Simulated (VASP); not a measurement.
# CeB2Rh3 (P6/mmm) in VASP: single point with PBEsol+U

Aim: the single point of CeB2Rh3 with PBEsol+U.

Everything below comes from runs of VASP 6.6.1. Logs are shortened: lines on timing, memory, paths and dates and some standing lists are left out, and cuts for length are marked.

## (1) The cell of the first run

The structure is hexagonal, space group P6/mmm (No. 191). Conventional cell: a = 5.464 Å, b = 5.464 Å, c = 3.075 Å, α = 90.00°, β = 90.00°, γ = 120.00°. Ce (site symmetry 6/mmm) has 2 Ce at 3.08 Å and 12 Rh at 3.13 Å and 6 B at 3.15 Å within 4.0 Å. Within 2.9 Å of B (site symmetry -6m2) lie 6 Rh at 2.20 Å. Within 2.9 Å of Rh (site symmetry mmm) lie 4 B at 2.20 Å and 4 Rh at 2.73 Å.

## (2) Single point, PBEsol+U, collinear spin, ferromagnetic start

INCAR reads:

```
PREC = Accurate ; ENCUT = 520
EDIFF = 1E-6 ; ISMEAR = 0
SIGMA = 0.1 ; LREAL = False
LASPH = True ; NELM = 150
ALGO = Normal ; ISIF = 2
LWAVE = False ; LCHARG = False
ISPIN = 2 ; MAGMOM = 1 0 0 0 0 0
LORBIT = 11 ; LMAXMIX = 6
LDAU = True ; LDAUTYPE = 2
LDAUL = 3 -1 -1 ; LDAUU = 5 0 0
LDAUJ = 0 0 0 ; LDAUPRINT = 1
GGA = PS ; NBANDS = 44
```

KPOINTS reads:

```
Automatic mesh
0
Gamma
  6 6 10
```

POSCAR reads:

```
CeB2Rh3
1.0
    5.4636504571      0.0000000000      0.0000000000
   -2.7318252286      4.7316600933      0.0000000000
    0.0000000000      0.0000000000      3.0750360121
Ce B Rh
1 2 3
Direct
    0.0000000000      0.0000000000      0.0000000000
    0.3333333333      0.6666666667      0.0000000000
    0.6666666667      0.3333333333      0.0000000000
    0.5000000000      0.0000000000      0.5000000000
    0.5000000000      0.5000000000      0.5000000000
    0.0000000000      0.5000000000      0.5000000000
```

Potentials or basis: VASP PAW PBE potentials, release 64 (Ce, B, Rh_pv).

Run with:

```
> cat potpaw_PBE.64/Ce/POTCAR potpaw_PBE.64/B/POTCAR potpaw_PBE.64/Rh_pv/POTCAR > POTCAR
> mpirun -np 1 vasp_std > vasp.out
```

OUTCAR:

```text
PREC = Accurate
   ENCUT = 520
   EDIFF = 1E-6
   ISMEAR = 0
   LREAL = False
   LASPH = True
   NELM = 150
   ISIF = 2
   ISPIN = 2
   LORBIT = 11
   GGA = PS

 ion  position               nearest neighbor table
   1  0.000  0.000  0.000-   4 3.13   4 3.13   4 3.13   4 3.13   5 3.13   5 3.13   5 3.13   5 3.13
                             6 3.13   6 3.13   6 3.13   6 3.13
   2  0.333  0.667  0.000-   6 2.20   6 2.20   4 2.20   4 2.20   5 2.20   5 2.20
   3  0.667  0.333  0.000-   6 2.20   6 2.20   4 2.20   4 2.20   5 2.20   5 2.20
   4  0.500  0.000  0.500-   2 2.20   3 2.20   2 2.20   3 2.20   6 2.73   6 2.73   5 2.73   5 2.73
                             1 3.13   1 3.13   1 3.13   1 3.13
   5  0.500  0.500  0.500-   2 2.20   3 2.20   2 2.20   3 2.20   6 2.73   6 2.73   4 2.73   4 2.73
                             1 3.13   1 3.13   1 3.13   1 3.13
   6  0.000  0.500  0.500-   2 2.20   3 2.20   2 2.20   3 2.20   5 2.73   5 2.73   4 2.73   4 2.73
                             1 3.13   1 3.13   1 3.13   1 3.13

  LATTYP: Found a hexagonal cell.
 ALAT       =     5.4636504571
 C/A-ratio  =     0.5628171195

  Lattice vectors:

 A1 = (   5.4636504571,   0.0000000000,   0.0000000000)
 A2 = (  -2.7318252286,   4.7316600933,   0.0000000000)
 A3 = (   0.0000000000,   0.0000000000,   3.0750360121)

Analysis of symmetry for initial positions (statically):
=====================================================================
 Subroutine PRICEL returns:
 Original cell was already a primitive cell.

 Routine SETGRP: Setting up the symmetry group for a
 hexagonal supercell.

 Subroutine GETGRP returns: Found 24 space group operations
 (whereof 24 operations were pure point group operations)
 out of a pool of 24 trial point group operations.

The static configuration has the point symmetry D_6h.

Analysis of symmetry for dynamics (positions and initial velocities):
=====================================================================
 Subroutine PRICEL returns:
 Original cell was already a primitive cell.

 Routine SETGRP: Setting up the symmetry group for a
 hexagonal supercell.

 Subroutine GETGRP returns: Found 24 space group operations
 (whereof 24 operations were pure point group operations)
 out of a pool of 24 trial point group operations.

The dynamic configuration has the point symmetry D_6h.

Analysis of structural, dynamic, and magnetic symmetry:
=====================================================================
 Subroutine PRICEL returns:
 Original cell was already a primitive cell.

 Routine SETGRP: Setting up the symmetry group for a
 hexagonal supercell.

 Subroutine GETGRP returns: Found 24 space group operations
 (whereof 24 operations were pure point group operations)
 out of a pool of 24 trial point group operations.

The overall configuration has the point symmetry D_6h.

 Subroutine INISYM returns: Found 24 space group operations
 (whereof 24 operations are pure point group operations),
 and found     1 'primitive' translations

----------------------------------------------------------------------------------------

                                     Primitive cell

  volume of cell :      79.4963

  direct lattice vectors                    reciprocal lattice vectors
     5.463650457  0.000000000  0.000000000     0.183027814  0.105671158  0.000000000
    -2.731825229  4.731660093  0.000000000     0.000000000  0.211342315  0.000000000
     0.000000000  0.000000000  3.075036012     0.000000000  0.000000000  0.325199444

  length of vectors
     5.463650457  5.463650457  3.075036012     0.211342315  0.211342315  0.325199444

  position of ions in fractional coordinates (direct lattice)
     0.000000000  0.000000000  0.000000000
     0.333333333  0.666666667  0.000000000
     0.666666667  0.333333333  0.000000000
     0.500000000  0.000000000  0.500000000
[... 108 lines left out ...]
 LDA+U is selected, type is set to LDAUTYPE =  2
   angular momentum for each species LDAUL =     3   -1   -1
   U (eV)           for each species LDAUU =   5.0  0.0  0.0
   J (eV)           for each species LDAUJ =   0.0  0.0  0.0
   GGA     = PS    functional components
   LHFCALC =     F    Hartree Fock is set to
   AEXX    =    0.0000 exact exchange contribution
   IVDW    =     0    specifies the selected vdW correction
   LEPSILON=     F    determine dielectric tensor
   LRPA    =     F    only Hartree local field effects (RPA)
 spin polarized calculation
 Gauss-broadening in eV      SIGMA  =   0.10
  energy-cutoff  :      520.00
  volume of cell :       79.50
 maximum number of plane-waves:      2160
 NGX is ok and might be reduce to    42
   NGX = 21   NGY = 21   NGZ = 11

 number of electron      63.0000003 magnetization       0.0240330

atom =   1  type =  1  l = 3

 onsite density matrix

spin component  1

  0.0102  0.0000  0.0000 -0.0000  0.0000 -0.0000  0.0000
  0.0000  0.0443  0.0000  0.0000 -0.0000  0.0000  0.0000
  0.0000  0.0000  0.0203 -0.0000 -0.0000 -0.0000 -0.0000
 -0.0000  0.0000 -0.0000  0.1584 -0.0000  0.0000 -0.0000
  0.0000 -0.0000 -0.0000 -0.0000  0.0203 -0.0000  0.0000
 -0.0000  0.0000 -0.0000  0.0000 -0.0000  0.0443  0.0000
  0.0000  0.0000 -0.0000 -0.0000  0.0000  0.0000  0.0522

spin component  2

  0.0102  0.0000  0.0000 -0.0000  0.0000 -0.0000  0.0000
  0.0000  0.0443  0.0000  0.0000 -0.0000  0.0000  0.0000
  0.0000  0.0000  0.0203 -0.0000 -0.0000 -0.0000 -0.0000
 -0.0000  0.0000 -0.0000  0.1581 -0.0000  0.0000 -0.0000
  0.0000 -0.0000 -0.0000 -0.0000  0.0203 -0.0000  0.0000
 -0.0000  0.0000 -0.0000  0.0000 -0.0000  0.0443  0.0000
  0.0000  0.0000 -0.0000 -0.0000  0.0000  0.0000  0.0522

 occupancies and eigenvectors

  o =  0.0102  v =  1.0000 -0.0000 -0.0000 -0.0000 -0.0000  0.0000 -0.0000  0.0000  0.0000  0.0000  0.0000  0.0000  0.0000  0.0000      0.0000  0.0000  0.0000  0.0000  0.0000  0.0000  0.0000  0.0000  0.0000  0.0000  0.0000  0.0000  0.0000  0.0000
  o =  0.0102  v =  0.0000  0.0000  0.0000  0.0000  0.0000  0.0000  0.0000  1.0000 -0.0000 -0.0000 -0.0000 -0.0000  0.0000 -0.0000      0.0000  0.0000  0.0000  0.0000  0.0000  0.0000  0.0000  0.0000  0.0000  0.0000  0.0000  0.0000  0.0000  0.0000
  o =  0.0203  v = -0.0000 -0.0000 -0.3696  0.0000 -0.9292 -0.0000  0.0000  0.0000  0.0000  0.0000  0.0000  0.0000  0.0000  0.0000      0.0000  0.0000  0.0000  0.0000  0.0000  0.0000  0.0000  0.0000  0.0000  0.0000  0.0000  0.0000  0.0000  0.0000
  o =  0.0203  v =  0.0000 -0.0000  0.9292  0.0000 -0.3696  0.0000  0.0000  0.0000  0.0000  0.0000  0.0000  0.0000  0.0000  0.0000      0.0000  0.0000  0.0000  0.0000  0.0000  0.0000  0.0000  0.0000  0.0000  0.0000  0.0000  0.0000  0.0000  0.0000
  o =  0.0203  v =  0.0000  0.0000  0.0000  0.0000  0.0000  0.0000  0.0000 -0.0000 -0.0000 -0.3698 -0.0000 -0.9291 -0.0000  0.0000      0.0000  0.0000  0.0000  0.0000  0.0000  0.0000  0.0000  0.0000  0.0000  0.0000  0.0000  0.0000  0.0000  0.0000
  o =  0.0203  v =  0.0000  0.0000  0.0000  0.0000  0.0000  0.0000  0.0000  0.0000  0.0000  0.9291  0.0000 -0.3698  0.0000  0.0000      0.0000  0.0000  0.0000  0.0000  0.0000  0.0000  0.0000  0.0000  0.0000  0.0000  0.0000  0.0000  0.0000  0.0000
  o =  0.0443  v =  0.0000  0.0000  0.0000  0.0000  0.0000  0.0000  0.0000  0.0000  0.9985 -0.0000 -0.0000 -0.0000 -0.0542  0.0000      0.0000  0.0000  0.0000  0.0000  0.0000  0.0000  0.0000  0.0000  0.0000  0.0000  0.0000  0.0000  0.0000  0.0000
  o =  0.0443  v =  0.0000  0.0000  0.0000  0.0000  0.0000  0.0000  0.0000 -0.0000  0.0542 -0.0000 -0.0000 -0.0000  0.9985 -0.0000      0.0000  0.0000  0.0000  0.0000  0.0000  0.0000  0.0000  0.0000  0.0000  0.0000  0.0000  0.0000  0.0000  0.0000
  o =  0.0443  v =  0.0000  0.9991 -0.0000 -0.0000 -0.0000 -0.0435  0.0000  0.0000  0.0000  0.0000  0.0000  0.0000  0.0000  0.0000      0.0000  0.0000  0.0000  0.0000  0.0000  0.0000  0.0000  0.0000  0.0000  0.0000  0.0000  0.0000  0.0000  0.0000
  o =  0.0443  v = -0.0000  0.0435 -0.0000 -0.0000 -0.0000  0.9991 -0.0000  0.0000  0.0000  0.0000  0.0000  0.0000  0.0000  0.0000      0.0000  0.0000  0.0000  0.0000  0.0000  0.0000  0.0000  0.0000  0.0000  0.0000  0.0000  0.0000  0.0000  0.0000
  o =  0.0522  v =  0.0000 -0.0000 -0.0000  0.0000  0.0000  0.0000  1.0000  0.0000  0.0000  0.0000  0.0000  0.0000  0.0000  0.0000      0.0000  0.0000  0.0000  0.0000  0.0000  0.0000  0.0000  0.0000  0.0000  0.0000  0.0000  0.0000  0.0000  0.0000
  o =  0.0522  v =  0.0000  0.0000  0.0000  0.0000  0.0000  0.0000  0.0000  0.0000 -0.0000 -0.0000 -0.0000  0.0000  0.0000  1.0000      0.0000  0.0000  0.0000  0.0000  0.0000  0.0000  0.0000  0.0000  0.0000  0.0000  0.0000  0.0000  0.0000  0.0000
  o =  0.1581  v =  0.0000  0.0000  0.0000  0.0000  0.0000  0.0000  0.0000 -0.0000  0.0000  0.0000  1.0000 -0.0000  0.0000  0.0000      0.0000  0.0000  0.0000  0.0000  0.0000  0.0000  0.0000  0.0000  0.0000  0.0000  0.0000  0.0000  0.0000  0.0000
  o =  0.1584  v = -0.0000  0.0000 -0.0000  1.0000  0.0000  0.0000  0.0000  0.0000  0.0000  0.0000  0.0000  0.0000  0.0000  0.0000      0.0000  0.0000  0.0000  0.0000  0.0000  0.0000  0.0000  0.0000  0.0000  0.0000  0.0000  0.0000  0.0000  0.0000

 number of electron      63.0000003 magnetization      -0.0041429

 Free energy of the ion-electron system (eV)
  ---------------------------------------------------
  ext. energy  EPLUGINS =         0.00000000
  ---------------------------------------------------
  free energy    TOTEN  =       -47.36937780 eV

  energy without entropy =      -47.34764701  energy(sigma->0) =      -47.35851241

 E-fermi :  10.6394     XC(G=0): -13.1374

 val. band max:       10.6390394683   @ k =   0.1667   0.1667   0.1000
 cond. band min:      10.6455467809   @ k =   0.1667   0.0000   0.0000
 fundamental gap:      0.0065073127
 Fermi energy:        10.6393702374

 spin component 1

 k-point     1 :       0.0000    0.0000    0.0000
  band No.  band energies     occupation
      1     -36.5780      1.00000
      2     -36.2151      1.00000
      3     -36.2151      1.00000
      4     -36.0638      1.00000
      5     -36.0076      1.00000
      6     -36.0076      1.00000
[... 2201 lines left out ...]
     42      12.6889      0.00000
     43      14.5853      0.00000

 [... further k-points ...]

 [bands above 43 left out]

------------------------ aborting loop because EDIFF is reached ----------------------------------------

  FORCE on cell =-STRESS in cart. coord.  units (eV):
  Direction    XX          YY          ZZ          XY          YZ          ZX
  --------------------------------------------------------------------------------------
  -------------------------------------------------------------------------------------
  Total       -2.0785901     -2.0785901     -1.5129586      0.0000000     -0.0000000      0.0000000
  in kB      -41.8921632    -41.8921632    -30.4923552      0.0000000     -0.0000000      0.0000000
  external PRESSURE =     -38.0922272 kB  Pullay stress =       0.0000000 kB

 VOLUME and BASIS-vectors are now :
 -----------------------------------------------------------------------------
  energy-cutoff  :      520.00
  volume of cell :       79.50
      direct lattice vectors                 reciprocal lattice vectors
     5.463650457  0.000000000  0.000000000     0.183027814  0.105671158  0.000000000
    -2.731825229  4.731660093  0.000000000     0.000000000  0.211342315  0.000000000
     0.000000000  0.000000000  3.075036012     0.000000000  0.000000000  0.325199444

 POSITION                                       TOTAL-FORCE (eV/Angst)
 -----------------------------------------------------------------------------------
      0.00000      0.00000      0.00000        -0.000000      0.000000      0.000000
     -0.00000      3.15444      0.00000        -0.000000      0.000000      0.000000
      2.73183      1.57722      0.00000         0.000000      0.000000      0.000000
      2.73183      0.00000      1.53752        -0.000000      0.000000      0.000000
      1.36591      2.36583      1.53752        -0.000000      0.000000      0.000000
     -1.36591      2.36583      1.53752        -0.000000      0.000000      0.000000
 -----------------------------------------------------------------------------------
    total drift:                                0.000000     -0.000000     -0.000000

  FREE ENERGIE OF THE ION-ELECTRON SYSTEM (eV)
  ---------------------------------------------------
  free  energy   TOTEN  =       -47.3693777999 eV

  energy  without entropy=      -47.3476470114  energy(sigma->0) =      -47.35851241

 total charge

# of ion       s       p       d       f       tot
--------------------------------------------------
    1        2.032   5.685   1.179   0.696   9.592
    2        0.698   1.034   0.000   0.000   1.732
    3        0.698   1.034   0.000   0.000   1.732
    4        0.411   6.357   7.215   0.000  13.983
    5        0.411   6.357   7.215   0.000  13.983
    6        0.411   6.357   7.215   0.000  13.983
--------------------------------------------------
tot          4.661  26.825  22.823   0.696  55.004

 magnetization (x)

# of ion       s       p       d       f       tot
--------------------------------------------------
    1       -0.000   0.000  -0.003  -0.000  -0.003
    2        0.000   0.000   0.000   0.000   0.000
    3        0.000   0.000   0.000   0.000   0.000
    4        0.000  -0.000  -0.000   0.000  -0.000
    5        0.000  -0.000  -0.000   0.000  -0.000
    6        0.000  -0.000  -0.000   0.000  -0.000
--------------------------------------------------
tot         -0.000   0.000  -0.003  -0.000  -0.003
```

It took 14 min on 1 thread of AMD EPYC 7R43 (Zen 3), shared host; peak memory 0.36 GiB.

Results:

```yaml
Free_energy: -47.3694 eV
Pressure: -3.8 GPa
Net_moment: 0.00 μB per cell
Valence_electrons_inside_the_program's_atomic_spheres: Ce 9.59; B 1.73; Rh 13.98
```

Stress tensor (GPa, compression positive):
```
-4.19  0.00  0.00
 0.00 -4.19  0.00
 0.00  0.00 -3.05
```

Levels at points of the mesh, in eV from the Fermi level:
Spin up:
```csv
k point,band 28,band 29,band 30,band 31,band 32,band 33,band 34,band 35
"(0.00, 0.00, 0.00)",-1.34,-1.05,-0.42,-0.42,0.17,0.32,0.59,0.65
"(0.50, 0.00, 0.00)",-2.10,-2.07,-1.64,-1.23,-0.34,0.75,0.79,0.85
"(0.00, 0.00, 0.50)",-1.64,-1.64,-1.39,-1.39,-0.49,-0.30,-0.30,0.36
"(0.50, 0.00, 0.50)",-1.60,-1.23,-0.53,-0.38,-0.30,-0.23,0.17,0.77
```
Spin down:
```tsv
k point	band 28	band 29	band 30	band 31	band 32	band 33	band 34	band 35	band 36	band 37
(0.00, 0.00, 0.00)	-1.34	-1.05	-0.42	-0.42	0.16	0.32	0.59	0.65	0.71	0.71
(0.50, 0.00, 0.00)	-2.10	-2.07	-1.64	-1.23	-0.35	0.75	0.80	0.85	0.91	0.97
(0.00, 0.00, 0.50)	-1.64	-1.64	-1.39	-1.39	-0.49	-0.30	-0.30	0.36	0.55	0.95
(0.50, 0.00, 0.50)	-1.60	-1.23	-0.53	-0.38	-0.30	-0.23	0.17	0.77	0.94	1.10
```

Eigenvalues of the final occupation matrices:
```
    site  spin  trace                         eigenvalues
site 1 f     1   0.35  0.01 0.02 0.02 0.04 0.04 0.05 0.16
site 1 f     2   0.35  0.01 0.02 0.02 0.04 0.04 0.05 0.16
```

Caveat: the magnetic or orbital state may not be the lowest; the cell stands under tension; the moments typed at the start vanished in this run; the PAW data sets were made with another functional, which shifts forces and pressure a little; spin-orbit coupling is left out, which moves the levels of the heavy elements. The state reached can hang on the start; a lower one may exist.
